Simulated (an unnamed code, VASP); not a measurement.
# C (Diamond): VASP beside the unnamed code

Aim: how closely do two programs agree when they are given the same cell, functional and k mesh? The structure shown comes from an earlier run, which isn't shown and may have moved the atoms alone. Other levels of theory on this material are compared in a session of their own.

Calculated with the unnamed code; plane waves, with VASP 6.6.1 beside it; PBEsol.

### 1. Starting point

It takes space group Fd-3m (No. 227, cubic). Conventional cell: a = 3.554 Å, b = 3.554 Å, c = 3.554 Å, α = 90.00°, β = 90.00°, γ = 90.00°. Nearest to C lie 4 C at 1.54 Å.

### 2. The unnamed code: elastic constants, PBEsol

The unnamed code runs on its default PAW (the set named soft_2) files.

Elastic constants are differences of stresses under small strains, so they test the stress and the mesh.

Contents of input.yaml:

```yaml
crystal:
  lattice:
    - [0.0, 1.776901495, 1.776901495]
    - [1.776901495, 0.0, 1.776901495]
    - [1.776901495, 1.776901495, 0.0]
  atoms:
    - { symbol: C, position: [0.0, 0.0, 0.0] }
    - { symbol: C, position: [0.25, 0.25, 0.25] }
kpoints:
  mp_grid: { grid: [10, 10, 10] }
hamiltonian:
  xc: pbesol
scf:
  occupations: { method: gaussian, width: 0.02 }
output:
  forces: true
  stress: true
  eigenvalues: true
elastic:
  mode: relaxed_ion
  stencil: two_point
```

Launch:

```bash
$ dft run input.yaml --threads 4 --pin off --max-ram 8192MiB --backend cpu --events-out ev --progress --plain --runs-dir out
```

Numbers of over 12 decimals in the logs are rounded to 6 here.

The program printed:

```text
Engine: dft, aarch64-unknown-linux-gnu
Pseudopotentials: kind: paw
Pseudopotential: C, paw, valence charge 4, recommended cutoff 420 eV (normal), C.paw
Functional definition: PBEsol
  exchange = pbesol_x
  correlation = pbesol_c
Crystal: 2 atoms, lattice volume = 11.221 Å³
Basis set: ecut = 420 eV, 229 PW (Γ), exchange–correlation on 36×36×36 points (8 copies of the dense FFT grid, shifted against one another)
Bands: 8, of which v1, the nominal top of the filled ones, is band 4 counted from 1 (3 counted from 0)
Symmetry: 48 space group operations
Space group: Fd-3m (ITA 227), of the structure as read, at distance tolerance 2.2e-5 Å
k-points: 47 of 1000
Non-local potential: C, projectors of the file, l = 0: 2, l = 1: 2, l = 2: 1
PAW form: soft (Blöchl's): semilocal exchange-correlation on the pseudo side does not see the compensation charge
PAW frozen core: C, regenerated for the run's functional, and the local potential with it (the file was generated under x = pbe(κ = 0.804, μ = 0.219515), c = pbe(β = 0.066725))
PAW one-centre angular grid: C, 110 points (default); XC on 64 Gauss nodes
Initial density: superposition of atomic densities (neutral atoms: chi_scale 0, normalization atom), corrected by the library's trained network
Initial wavefunctions: pseudopotential atomic-orbital guess
Functional: x = pbesol(κ = 0.804, μ = 0.123457), c = pbesol(β = 0.046)
SCF iter   1: F=—  HF=-493.336659 eV  |F-HF|=—  |Δ(HF+E_count)|=         —  Δρ=5.71e-3  dr2=2.95e-3  ethr=1.77e-3  ⟨swp⟩=5.2  Hψ=2485  notcnv=0
preconditioner: auto → none  [insulator: Δε(μ)=4.038 eV  Ē_g=19.740 eV  σ=0.020 eV  W_gap=1.00  n_scr=0 (ndim 8)  ℏωp=31.4 eV  f_vac=0.000  D(μ)=0.00/eV (n_scr^D=0)  ε∞_Penn≈3.5]
SCF iter   2: F=—  HF=-493.335863 eV  |F-HF|=—  |Δ(HF+E_count)|=   7.96e-4  Δρ=2.29e-3  dr2=4.69e-4  ethr=3.69e-5  ⟨swp⟩=2.1  Hψ=947  notcnv=0
SCF iter   3: F=—  HF=-493.335771 eV  |F-HF|=—  |Δ(HF+E_count)|=   9.24e-5  Δρ=2.11e-4  dr2=2.48e-6  ethr=5.87e-6  ⟨swp⟩=2.4  Hψ=593  notcnv=0
SCF iter   4: F=—  HF=-493.335773 eV  |F-HF|=—  |Δ(HF+E_count)|=   2.82e-6  Δρ=3.39e-5  dr2=8.09e-8  ethr=3.10e-8  ⟨swp⟩=2.0  Hψ=564  notcnv=0
SCF iter   5: F=—  HF=-493.335774 eV  |F-HF|=—  |Δ(HF+E_count)|=   4.41e-7  Δρ=3.53e-6  dr2=5.63e-10  ethr=1.01e-9  ⟨swp⟩=2.2  Hψ=571  notcnv=0
SCF iter   6: F=-493.335774 eV  HF=-493.335774 eV  |F-HF|=2.27e-13  |Δ(HF+E_count)|=  1.09e-10  Δρ=3.92e-8  dr2=2.88e-14  ethr=1.00e-12  ⟨swp⟩=3.9  Hψ=1624  notcnv=0
SCF 1 converged in 6 iterations: F = -493.335774 eV  dr2 = 2.88e-14
  greatest PAW one-centre occupation: 0.643 electrons in one spin orbital (limit 2), on the C atom at site 1 (counted from 0), in its partial waves of l = 0
Crystal: 2 atoms, lattice volume = 11.198 Å³
Symmetry: 16 space group operations
k-points: 102 of 1000
Initial density: handed on by an earlier stage of this run
Initial wavefunctions: those handed on with the density
iter 1 solved again at ethr=3.48e-7 eV; its pass at ethr=3.10e-3 eV (dr2=2.79e-5 eV) is discarded
SCF iter   1: F=—  HF=-493.335633 eV  |F-HF|=—  |Δ(HF+E_count)|=         —  Δρ=5.50e-4  dr2=2.71e-5  ethr=3.48e-7  ⟨swp⟩=1.9  Hψ=6206  notcnv=0
preconditioner: auto → none  [insulator: Δε(μ)=4.021 eV  Ē_g=19.769 eV  σ=0.020 eV  W_gap=1.00  n_scr=0 (ndim 8)  ℏωp=31.4 eV  f_vac=0.000  D(μ)=0.00/eV (n_scr^D=0)  ε∞_Penn≈3.5]
SCF iter   2: F=—  HF=-493.335624 eV  |F-HF|=—  |Δ(HF+E_count)|=   8.52e-6  Δρ=2.26e-4  dr2=4.59e-6  ethr=3.39e-7  ⟨swp⟩=2.0  Hψ=1146  notcnv=0
SCF iter   3: F=—  HF=-493.335623 eV  |F-HF|=—  |Δ(HF+E_count)|=   9.95e-7  Δρ=1.68e-5  dr2=9.83e-9  ethr=5.74e-8  ⟨swp⟩=2.2  Hψ=1224  notcnv=0
[...]
SCF 2 converged in 6 iterations: F = -493.335623 eV  dr2 = 8.22e-17
  greatest PAW one-centre occupation: 0.644 electrons in one spin orbital (limit 2), on the C atom at site 1 (counted from 0), in its partial waves of l = 0
Crystal: 2 atoms, lattice volume = 11.243 Å³
[...]
preconditioner: auto → none  [insulator: Δε(μ)=4.035 eV  Ē_g=19.710 eV  σ=0.020 eV  W_gap=1.00  n_scr=0 (ndim 8)  ℏωp=31.3 eV  f_vac=0.000  D(μ)=0.00/eV (n_scr^D=0)  ε∞_Penn≈3.5]
[...]
SCF 7 converged in 6 iterations: F = -493.335723 eV  dr2 = 1.30e-18
[...]
SCF 8 converged in 6 iterations: F = -493.335722 eV  dr2 = 5.69e-15
relax step   1: F+E_penalty+E_count = -493.33572241 eV  Δ(F+E_penalty+E_count) = +0.000e0 eV  max|allowed force component| = 7.565e-3 eV/Å  Δτ_max = 0.0000 Å  (6 SCF iters, accepted)
[...]
SCF 9 converged in 8 iterations: F = -493.335723 eV  dr2 = 2.12e-21
relax step   2: F+E_penalty+E_count = -493.33572317 eV  Δ(F+E_penalty+E_count) = -7.593e-7 eV  max|allowed force component| = 6.536e-9 eV/Å  Δτ_max = 0.0001 Å  (8 SCF iters, accepted)
[...]
SCF iter   1: F=—  HF=-493.335723 eV  |F-HF|=—  |Δ(HF+E_count)|=         —  Δρ=2.18e-9  dr2=1.29e-16  ethr=1.00e-12  ⟨swp⟩=1.2  Hψ=9918  notcnv=0
iter 2 did not close the SCF: its close was put off for the readings that it lacked (scf_convergence_deferred on its scf_iter line)
SCF iter   2: F=-493.335723 eV  HF=-493.335723 eV  |F-HF|=5.68e-14  |Δ(HF+E_count)|=   2.23e-7  Δρ=1.10e-9  dr2=3.77e-17  ethr=1.25e-15 (applied; sched 1.00e-12)  ⟨swp⟩=2.4  Hψ=2044  notcnv=0
iter 3 did not close the SCF: its close was put off for the readings that it lacked (scf_convergence_deferred on its scf_iter line)
SCF iter   3: F=-493.335723 eV  HF=-493.335723 eV  |F-HF|=2.27e-13  |Δ(HF+E_count)|=  1.71e-13  Δρ=7.34e-10  dr2=1.56e-17  ethr=1.25e-15 (applied; sched 1.00e-12)  ⟨swp⟩=1.0  Hψ=1368  notcnv=0
iter 4 did not close the SCF: its close was put off for the readings that it lacked (scf_convergence_deferred on its scf_iter line)
SCF iter   4: F=-493.335723 eV  HF=-493.335723 eV  |F-HF|=1.14e-13  |Δ(HF+E_count)|=  1.14e-13  Δρ=4.44e-10  dr2=5.40e-18  ethr=1.25e-15 (applied; sched 1.00e-12)  ⟨swp⟩=1.0  Hψ=1368  notcnv=0
iter 5 did not close the SCF: its close was put off for the readings that it lacked (scf_convergence_deferred on its scf_iter line)
SCF iter   5: F=-493.335723 eV  HF=-493.335723 eV  |F-HF|=1.14e-13  |Δ(HF+E_count)|=    0.00e0  Δρ=3.47e-10  dr2=3.29e-18  ethr=1.25e-15 (applied; sched 1.00e-12)  ⟨swp⟩=1.0  Hψ=1368  notcnv=0
SCF iter   6: F=-493.335723 eV  HF=-493.335723 eV  |F-HF|=5.68e-14  |Δ(HF+E_count)|=  5.68e-14  Δρ=2.08e-10  dr2=1.16e-18  ethr=1.00e-12  ⟨swp⟩=1.0  Hψ=3420  notcnv=0
SCF 10 converged in 6 iterations: F = -493.335723 eV  dr2 = 1.16e-18
SCF converged after 6 iterations
Free energy (F): -493.335774 eV
Harris-Foulkes:  -493.335774 eV  (|F-HF|=2.27e-13)
Internal energy: -493.335774 eV  (E = F + TS)
E sigma→0 (E₀):  -493.335774 eV
Fermi energy:    15.520063 eV
--- Per-component energies (eV) ---
  E_band       = 35.320545
  E_kinetic    = 184.677134
  E_local      = -120.849710  (includes V_loc(G=0)·N_el)
  E_nonlocal   = 53.508818
  E_hartree    = 26.158279
  E_xc         = -96.919145
  E_vxc        = -120.694687  (∫ρ·V_xc dr)
  E_paw        = -190.725312  (= ΣΔE_a)
  E_vpaw       = -13.637586  (= ΣTr[D̂ρ^β])
  E_aug_tail   = 0.000017  (compensation charges beyond the density's cutoff)
  E_ewald      = -349.228057
  E_core_change = 0.042201  (= ΣΔE_core)
  E_smearing   = -0.000000  (= −TS)
  E_closure    = 0.000000  (closes the sum)
  Σ components = -493.335774   (vs F -493.335774, Δ=0.00e0)
--- Forces (eV/Å), atoms counted from 1 ---
  atom   1  C     -0.00000000    -0.00000000    -0.00000000
  atom   2  C      0.00000000     0.00000000     0.00000000
  max |Σ_I F_I| component: 3.70e-17 eV/Å
--- Stress (GPa, compression-positive) ---
       -0.000832      -0.000000       0.000000
       -0.000000      -0.000832      -0.000000
       -0.000000       0.000000      -0.000832
  P = ⅓ Tr σ = -0.0008 GPa (-0.008 kbar)
--- Band table (eV; the first three rows and the last of 47) ---
  k-point 0: bands = ["-8.1814", "13.4870", "13.4870", "13.4870", "19.0574", "19.0574", "19.0574", "27.0476"]
  k-point 1: bands = ["-7.9018", "11.7847", "13.0307", "13.0307", "19.6544", "19.6544", "20.0235", "27.2599"]
  k-point 2: bands = ["-7.0681", "8.5418", "12.1396", "12.1396", "20.7978", "20.7978", "21.2675", "27.8414"]
  k-point 46: bands = ["1.3604", "1.3604", "5.1861", "5.1861", "22.7848", "22.7848", "27.0579", "27.0579"]
--- Elastic constants: 2 strain directions × 2 members + reference (group order 48) ---
  dense FFT box of the reference and of every strained cell: 18×18×18
  strains applied: 11, 23; error gains: componentwise 1.00 (the most a stress slope's error grows in a printed constant), spectral 1.73 (1 for all six strains in a standard setting)
  C = ∂σ_k/∂η_j (tension-positive GPa; Voigt order 11 22 33 23 13 12):
      1068.508    138.547    138.547     -0.000     -0.000      0.000
       138.547   1068.508    138.547      0.000     -0.000      0.000
       138.547    138.547   1068.508      0.000      0.000     -0.000
         0.000     -0.000      0.000    571.760      0.000     -0.000
        -0.000      0.000     -0.000     -0.000    571.760      0.000
         0.000     -0.000      0.000     -0.000     -0.000    571.760
  reference stress σ⁰ (GPa):      0.001      0.001      0.001      0.000     -0.000      0.000
  C* (energy form; C + prestress term) asymmetry max|C*_kj − C*_jk| = 5.684e-14 GPa — a small one proves nothing (zero by symmetry where the batch's group is 432, −43m or m−3m); a large one is finite-difference/SCF noise where every solve meets its electron count
  moduli (Voigt/Reuss/Hill, GPa): K = 448.53/448.53/448.53   G = 529.05/523.66/526.35   E = 1135.06   ν = 0.078
  mechanically stable: yes (min eigenvalue of sym C = 571.76 GPa)
  strain η (Voigt 11):  stress-route row diagonal C_11 = 1068.51 GPa, energy-path curvature d²(F+E_count+ΔE)/dδ²/Ω₀ = 1069.95 GPa
         δ    σ_11 (GPa)             F (eV)   n_scf  n_hpsi   n_pw
    -2.000e-3      -2.1452        -493.3356235       6   14290    229   relax 0 steps, max|allowed force component| 2.22e-16 eV/Å
     2.000e-3       2.1289        -493.3356874       4   12172    229   relax 0 steps, max|allowed force component| 1.94e-16 eV/Å
  strain η (Voigt 23):  stress-route row diagonal C_44 = 571.76 GPa, energy-path curvature d²(F+E_count+ΔE)/dδ²/Ω₀ = 573.24 GPa
         δ    σ_23 (GPa)             F (eV)   n_scf  n_hpsi   n_pw
    -2.000e-3      -1.1435        -493.3357232       6   21519    229   relax 3 steps, max|allowed force component| 6.99e-9 eV/Å
     2.000e-3       1.1435        -493.3357232       6   21500    229   relax 2 steps, max|allowed force component| 6.54e-9 eV/Å
```

Wall time 3.6 s (4 threads of Arm Neoverse V1, shared host); peak memory 0.28 GiB.

In the SCF lines HF is the Harris–Foulkes energy and dr2 the Hartree energy of the density residual, in eV; the loop may stop once dr2 is under the threshold and the program's other checks hold. Hψ counts applications of the Hamiltonian.

(Part 1 of 2 ends here.)

[Lines on the potential files, build, host, timing and source positions are cut from VASP's logs without a mark.]

[Logs are printed without paths, hosts, clocks, repeated set-up lines and the standing remarks that a program may print on its own settings, such as how far it seeks lower states.]

[Hosts, paths, dates, database ids (printed as entryN), source tags and the programs' standing remarks are cut or masked in the printed files.]

[VASP runs that did not converge can be left out without a line of their own.]
